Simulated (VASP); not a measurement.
# Ir21Pt11 (P1) in VASP: single point with PBE

Aim: the single point of Ir21Pt11 with PBE.

Program: VASP 6.6.1. These are calculated values, not measurements. Logs are shortened: lines on timing, memory, paths and dates and some standing lists are left out, and cuts for length are marked.

### Step 1. The cell of the first run

The typed cell holds 32 atoms: a = 7.809 Å, b = 7.813 Å, c = 7.804 Å, α = 90.02°, β = 90.09°, γ = 90.08°.

### Step 2. Single point, PBE

The input, INCAR:

```
ALGO = Normal
EDIFF = 1E-7
ENCUT = 520
GGA = PE
ISIF = 2
ISMEAR = 1
KPAR = 4
LASPH = True
LCHARG = True
LREAL = Auto
LVHAR = True
LWAVE = False
NBANDS = 172
NELM = 80
PREC = Accurate
SIGMA = 0.15
```

The input, KPOINTS:

```
k-points
0
Gamma
  3 3 3
```

The input, POSCAR:

```
Ir21Pt11
1.0
    7.8088280000     -0.0054790000     -0.0059200000
   -0.0054790000      7.8132600000     -0.0011670000
   -0.0059200000     -0.0011670000      7.8043880000
Ir Pt
21 11
Direct
    0.9969200000      0.0000700000      0.0031100000
    0.9995200000      0.2522800000      0.2462300000
    0.2496300000      0.2549300000      1.0012200000
    0.2531900000      0.2539300000      0.4968300000
    0.0019200000      0.4987500000      1.0016300000
   -0.0030200000      0.7459400000      0.2443400000
    0.2459800000      0.4946900000      0.2450200000
    0.2466500000      0.7434500000      1.0009200000
    0.0001800000      0.4968400000      0.4969000000
    0.2503900000      0.4934000000      0.7533400000
    0.5008600000      0.2500800000      0.2487800000
    0.7533700000      1.0023500000      0.2490200000
    0.7506900000      0.2499300000     -0.0004000000
    0.5062600000      0.0056600000      0.4986200000
    0.5040700000      0.2523300000      0.7490200000
    0.7482400000      1.0023800000      0.7499200000
    0.7499700000      0.2485300000      0.4986800000
    0.4989400000      0.4950900000     -0.0025500000
    0.7553600000      0.7488200000      0.9987800000
    0.7512500000      0.4965000000      0.7515200000
    0.7530200000      0.7517500000      0.4992000000
    0.2493000000      1.0024000000      0.2471100000
   -0.0029300000      0.0020200000      0.4959200000
   -0.0010100000      0.2520000000      0.7506500000
    0.2517700000      0.0025400000      0.7510700000
   -0.0018200000      0.7461000000      0.7511500000
    0.2493000000      0.7465900000      0.4974000000
    0.5040200000      1.0035700000      0.9994700000
    0.5024300000      0.7490500000      0.2466000000
    0.7519700000      0.4978200000      0.2478100000
    0.5012600000      0.4956900000      0.5000700000
    0.5039000000      0.7475200000      0.7513000000
```

Potentials or basis: VASP PAW PBE potentials, release 64 (Ir, Pt).

Command:

```
cat potpaw_PBE.64/Ir/POTCAR potpaw_PBE.64/Pt/POTCAR > POTCAR
mpirun -np 4 vasp_std > vasp.out
```

OUTCAR:

```text
EDIFF = 1E-7
   ENCUT = 520
   GGA = PE
   ISIF = 2
   ISMEAR = 1
   LASPH = True
   LREAL = Auto
   NELM = 80
   PREC = Accurate

 ion  position               nearest neighbor table
   1  0.997  0.000  0.003-  12 2.70  19 2.72   2 2.74   6 2.74  22 2.74  13 2.74  16 2.77  24 2.79
                            26 2.79   8 2.80  25 2.80   3 2.80
   2  1.000  0.252  0.246-   7 2.70   5 2.71  30 2.73  13 2.73   9 2.73   1 2.74   3 2.74  12 2.74
                            23 2.76  22 2.76  17 2.77   4 2.78
   3  0.250  0.255  0.001-   7 2.67  10 2.69  18 2.70   5 2.72   2 2.74  11 2.75  22 2.75  24 2.76
                            25 2.77  28 2.80  15 2.80   1 2.80
   4  0.253  0.254  0.497-  31 2.70   7 2.72  11 2.74  10 2.74   9 2.74  22 2.77  14 2.77  15 2.77
                             2 2.78  25 2.79  23 2.80  24 2.81
   5  0.002  0.499  0.002-   7 2.69   8 2.70   6 2.71   2 2.71   3 2.72  30 2.74  10 2.74  19 2.75
                            24 2.75  26 2.75  13 2.76  20 2.76
   6  0.997  0.746  0.244-  19 2.69   5 2.71  30 2.72   8 2.72   1 2.74  21 2.76  12 2.76   7 2.76
                             9 2.77  27 2.79  23 2.80  22 2.81
   7  0.246  0.495  0.245-   3 2.67   5 2.69   2 2.70   4 2.72   8 2.72   9 2.75  11 2.76   6 2.76
                            18 2.77  27 2.78  31 2.81  29 2.82
   8  0.247  0.743  0.001-   5 2.70   7 2.72   6 2.72  10 2.75  26 2.75  29 2.77  18 2.77  22 2.79
                             1 2.80  32 2.80  25 2.81  28 2.86
   9  0.000  0.497  0.497-   2 2.73   4 2.74  30 2.74   7 2.75  17 2.75  27 2.75  24 2.75   6 2.77
[... 33 lines left out ...]
  26  0.998  0.746  0.751-  19 2.71  20 2.74  21 2.74   8 2.75   5 2.75   9 2.78  27 2.79  10 2.79
                             1 2.79  16 2.80  25 2.82  23 2.82
  27  0.249  0.747  0.497-   9 2.75  31 2.78  29 2.78   7 2.78   6 2.79  26 2.79  22 2.80  32 2.80
                            23 2.81  10 2.81  25 2.81  14 2.85
  28  0.504  0.004  0.999-  13 2.72  16 2.73  11 2.74  12 2.75  15 2.76  25 2.76  29 2.77  22 2.78
                            32 2.78   3 2.80  19 2.80   8 2.86
  29  0.502  0.749  0.247-  19 2.77   8 2.77  30 2.77  28 2.77  21 2.78  18 2.78  12 2.78  27 2.78
                            31 2.80  22 2.80  14 2.81   7 2.82
  30  0.752  0.498  0.248-   6 2.72   2 2.73  13 2.74   5 2.74   9 2.74  11 2.75  19 2.76  17 2.76
                            29 2.77  18 2.78  31 2.78  21 2.79
  31  0.501  0.496  0.500-   4 2.70  15 2.72  17 2.74  11 2.74  20 2.77  32 2.78  30 2.78  27 2.78
                            10 2.79  29 2.80  21 2.80   7 2.81
  32  0.504  0.748  0.751-  19 2.75  18 2.75  20 2.75  16 2.76  21 2.77  31 2.78  28 2.78   8 2.80
                            10 2.80  25 2.80  27 2.80  14 2.82

  LATTYP: Found a triclinic cell.
 ALAT       =    11.0387386048
 B/A-ratio  =     0.7074025797
 C/A-ratio  =     1.0005669470
 COS(alpha) =     0.0000792748
 COS(beta)  =     0.5009077594
 COS(gamma) =     0.7064096928

  Lattice vectors:

 A1 = (   7.8033490000,   7.8077810000,  -0.0070870000)
 A2 = (   7.8088280000,  -0.0054790000,  -0.0059200000)
 A3 = (   0.0004410000,   7.8144270000,  -7.8055550000)

Analysis of symmetry for initial positions (statically):
=====================================================================
 Subroutine PRICEL returns:
 Original cell was already a primitive cell.

 Routine SETGRP: Setting up the symmetry group for a
 triclinic supercell.

 Subroutine GETGRP returns: Found  1 space group operations
 (whereof  1 operations were pure point group operations)
 out of a pool of  2 trial point group operations.

The static configuration has the point symmetry C_1 .

Analysis of symmetry for dynamics (positions and initial velocities):
=====================================================================
 Subroutine PRICEL returns:
 Original cell was already a primitive cell.

 Routine SETGRP: Setting up the symmetry group for a
 triclinic supercell.

 Subroutine GETGRP returns: Found  1 space group operations
 (whereof  1 operations were pure point group operations)
 out of a pool of  2 trial point group operations.

The dynamic configuration has the point symmetry C_1 .

 Subroutine INISYM returns: Found  1 space group operations
 (whereof  1 operations are pure point group operations),
 and found     1 'primitive' translations

----------------------------------------------------------------------------------------

                                     Primitive cell

  volume of cell :     476.1640

  direct lattice vectors                    reciprocal lattice vectors
     7.808828000 -0.005479000 -0.005920000     0.128060327  0.000089816  0.000097153
    -0.005479000  7.813260000 -0.001167000     0.000089816  0.127987615  0.000019206
    -0.005920000 -0.001167000  7.804388000     0.000097153  0.000019206  0.128133122

[... 91 lines left out ...]
     0.000000000  0.000000000  0.000000000

 Subroutine IBZKPT returns following result:
 ===========================================

 Found     14 irreducible k-points:

 Following reciprocal coordinates:
            Coordinates               Weight
  0.000000  0.000000  0.000000      1.000000
  0.333333 -0.000000  0.000000      2.000000
 -0.000000  0.333333  0.000000      2.000000
  0.333333  0.333333  0.000000      2.000000
 -0.333333  0.333333 -0.000000      2.000000
  0.000000 -0.000000  0.333333      2.000000
  0.333333  0.000000  0.333333      2.000000
 -0.333333  0.000000  0.333333      2.000000
  0.000000  0.333333  0.333333      2.000000
  0.333333  0.333333  0.333333      2.000000
 -0.333333  0.333333  0.333333      2.000000
  0.000000 -0.333333  0.333333      2.000000
  0.333333 -0.333333  0.333333      2.000000
 -0.333333 -0.333333  0.333333      2.000000
   k-points           NKPTS =     14   k-points in BZ     NKDIM =     14   number of bands    NBANDS=    172
   number of dos      NEDOS =    301   number of ions     NIONS =     32
   total plane-waves  NPLWV = 216000
   dimension x,y,z NGX =    60 NGY =   60 NGZ =   60
   dimension x,y,z NGXF=   120 NGYF=  120 NGZF=  120
   ions per type =              21  11
   NGX,Y,Z   is equivalent  to a cutoff of  12.77, 12.77, 12.78 a.u.
   NGXF,Y,Z  is equivalent  to a cutoff of  25.55, 25.53, 25.56 a.u.
 SYSTEM =  unknown system
   PREC   = accura    normal or accurate (medium, high low for compatibility)
   ISTART =      0    job   : 0-new  1-cont  2-samecut
   ICHARG =      2    charge: 1-file 2-atom 10-const
   ISPIN  =      1    spin polarized calculation?
   LNONCOLLINEAR =      F non collinear calculations
   LSORBIT =      F    spin-orbit coupling
   LASPH  =      T    aspherical Exc in radial PAW
   ENCUT  =  520.0 eV  38.22 Ry    6.18 a.u.  14.52 14.53 14.51*2*pi/ulx,y,z
   NELM   =     80;   NELMIN=  2; NELMDL= -5     # of ELM steps
   EDIFF  = 0.1E-06   stopping-criterion for ELM
   LREAL  =      T    real-space projection
   EDIFFG = 0.1E-05   stopping-criterion for IOM
   NSW    =      0    number of steps for IOM
   IBRION =     -1    ionic relax: 0-MD 1-quasi-New 2-CG
   NFREE  =      0    steps in history (QN), initial steepest desc. (CG)
   ISIF   =      2    stress and relaxation
   ISYM   =      2    0-nonsym 1-usesym 2-fastsym
   POTIM  = 0.5000    time-step for ionic-motion
   TEBEG  =    0.0;   TEEND  =   0.0 temperature during run
   PSTRESS=    0.0 pullay stress
   NELECT =     299.0000    total number of electrons
   NUPDOWN=      -1.0000    fix difference up-down
   EMIN   =  10.00;   EMAX   =-10.00  energy-range for DOS
   EFERMI =   0.00;   METHOD = LEGACY
   ISMEAR =     1;   SIGMA  =   0.15  broadening in eV -4-tet -1-fermi 0-gaus
   EFERMI_NEDOS =   21; number of points for ismear=-14 and -15
   IALGO  =     38    algorithm
   IMIX   =      4    mixing-type and parameters
     AMIX     =   0.40;   BMIX     =  1.00
     AMIX_MAG =   1.60;   BMIX_MAG =  1.00
  volume/ion in A,a.u.               =      14.88       100.42
  Fermi-wavevector in a.u.,A,eV,Ry     =   1.401887  2.649183 26.739361  1.965288
  Thomas-Fermi vector in A             =   2.524704
   LORBIT       =      0    0 simple, 1 ext, 2 COOP (PROOUT), +10 PAW based schemes
   GGA     = PE    functional components
   LHFCALC =     F    Hartree Fock is set to
   AEXX    =    0.0000 exact exchange contribution
   IVDW    =     0    specifies the selected vdW correction
   LEPSILON=     F    determine dielectric tensor
   LRPA    =     F    only Hartree local field effects (RPA)
 non-spin polarized calculation
 Methfessel and Paxton  Order N= 1 SIGMA  =   0.15
  energy-cutoff  :      520.00
  volume of cell :      476.16
 maximum number of plane-waves:     12911
 NGX is ok and might be reduce to    60
   NGX = 29   NGY = 29   NGZ = 29

 number of electron     299.0000001 magnetization

 Free energy of the ion-electron system (eV)
  ---------------------------------------------------
  ext. energy  EPLUGINS =         0.00000000
  ---------------------------------------------------
  free energy    TOTEN  =      -251.40114307 eV

  energy without entropy =     -251.39210610  energy(sigma->0) =     -251.39813075

 E-fermi :  10.3132     XC(G=0): -13.6460

 val. band max:       10.3065689406   @ k =  -0.3333   0.0000   0.3333
 cond. band min:      10.3144787060   @ k =   0.3333   0.3333   0.0000
 fundamental gap:      0.0079097653
 Fermi energy:        10.3131608402

 k-point     1 :       0.0000    0.0000    0.0000
  band No.  band energies     occupation
      1      -0.2892      2.00000
      2       2.4618      2.00000
      3       2.5000      2.00000
      4       2.5300      2.00000
      5       2.5820      2.00000
      6       2.5922      2.00000
[... 2285 lines left out ...]
    160      10.8602     -0.00000
    161      10.9150     -0.00000
 [bands above 161 left out]

------------------------ aborting loop because EDIFF is reached ----------------------------------------

  FORCE on cell =-STRESS in cart. coord.  units (eV):
  Direction    XX          YY          ZZ          XY          YZ          ZX
  --------------------------------------------------------------------------------------
  -------------------------------------------------------------------------------------
  Total        0.1057919      0.2024831      0.0904908      0.1055775     -0.0201788      0.0282242
  in kB        0.3559645      0.6813070      0.3044797      0.3552430     -0.0678968      0.0949676
  external PRESSURE =       0.4472504 kB  Pullay stress =       0.0000000 kB

 VOLUME and BASIS-vectors are now :
 -----------------------------------------------------------------------------
  energy-cutoff  :      520.00
  volume of cell :      476.16
      direct lattice vectors                 reciprocal lattice vectors
     7.808828000 -0.005479000 -0.005920000     0.128060327  0.000089816  0.000097153
    -0.005479000  7.813260000 -0.001167000     0.000089816  0.127987615  0.000019206
    -0.005920000 -0.001167000  7.804388000     0.000097153  0.000019206  0.128133122

 POSITION                                       TOTAL-FORCE (eV/Angst)
 -----------------------------------------------------------------------------------
      7.78476     -0.00492      0.01837         0.021117     -0.002746     -0.021081
      7.80224      1.96537      1.91546         0.000191     -0.010503      0.017853
      1.94791      1.99047      0.00775        -0.001336     -0.030857     -0.014425
      1.97278      1.98205      3.87566        -0.008385     -0.018737      0.010557
      0.01225      3.89685      0.01213        -0.014336     -0.000397     -0.019018
      7.77971      5.82248      1.90015         0.007503      0.010112      0.023969
[... 24 lines left out ...]
      3.90858      3.86962      3.89919         0.000219      0.020300     -0.010030
      3.92633      5.83693      5.85958        -0.015152      0.010316     -0.006257
 -----------------------------------------------------------------------------------
    total drift:                               -0.006935     -0.003998      0.001091

  FREE ENERGIE OF THE ION-ELECTRON SYSTEM (eV)
  ---------------------------------------------------
  free  energy   TOTEN  =      -251.4011430734 eV

  energy  without entropy=     -251.3921060987  energy(sigma->0) =     -251.39813075
```

Wall time 30 min (4 MPI ranks of AMD EPYC 7R43 (Zen 3), shared host); peak memory 0.94 GiB.

Results:

| Item | Value |
| --- | --- |
| Free energy | -251.4011 eV |
| Pressure | 0.0 GPa |
| Largest force | 0.048 eV/Å |
| Band gap on the k mesh | zero (an odd number of electrons rules out a gap without spin polarisation) |

Forces on the atoms (eV/Å):
```
Ir   0.021 -0.003 -0.021
Ir   0.000 -0.011  0.018
Ir  -0.001 -0.031 -0.014
Ir  -0.008 -0.019  0.011
Ir  -0.014  0.000 -0.019
Ir   0.008  0.010  0.024
Ir   0.029  0.027  0.027
Ir   0.023  0.030 -0.011
Ir  -0.003  0.011  0.013
Ir  -0.003  0.016 -0.023
Ir  -0.001 -0.007  0.001
Ir  -0.010 -0.012  0.002
Ir  -0.002 -0.003 -0.003
Ir  -0.029 -0.032 -0.001
Ir  -0.017 -0.009 -0.002
Ir   0.008 -0.007  0.003
Ir   0.010  0.014  0.003
Ir   0.019  0.023  0.012
Ir  -0.022 -0.003  0.001
Ir   0.007  0.014 -0.019
Ir  -0.011 -0.010  0.001
Pt   0.012 -0.011  0.004
Pt   0.024 -0.013  0.014
Pt   0.003 -0.012 -0.007
Pt  -0.007 -0.015 -0.011
Pt   0.015  0.021 -0.016
Pt   0.005  0.012  0.010
Pt  -0.019 -0.022  0.003
Pt  -0.011 -0.001  0.009
Pt  -0.012  0.012  0.009
Pt   0.000  0.020 -0.010
Pt  -0.015  0.010 -0.006
```

Caveat: spin-orbit coupling is left out, which moves the levels of the heavy elements.
